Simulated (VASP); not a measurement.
Computed with SCAN meta-GGA, VASP's PBE PAW potentials (set 64) (plane waves; VASP). For the first row: Run with 520 eV cut-off, 16×16×16 Γ-centred mesh, first-order Methfessel-Paxton smearing of 0.10 eV, potentials Al.

| system | energy (eV/atom) |
|---|---|
| Al (fcc) | -7.7491 |
| Al atom | -4.1430 |

Atoms are spin-polarised in a large box without symmetry, with the spin fixed by Hund's rule, and may not be in the lowest state of each functional; no zero-point energy is added.

Q: Work out from the table: what is the cohesive energy per atom of fcc Al at this level, and how does it compare with the measured value?

A: The references average (1×(-4.1430))/1 = -4.1430 eV, so the cohesive energy is -4.1430 − (-7.7491) = 3.606 eV/atom. Measured: 3.430 eV/atom at 0 K (as given by Daniel Mejia-Rodriguez et al., Physical Review B (2018), arXiv:1807.09216; static lattice: zero-point vibration energy added).

The compound is Al in the fcc structure.
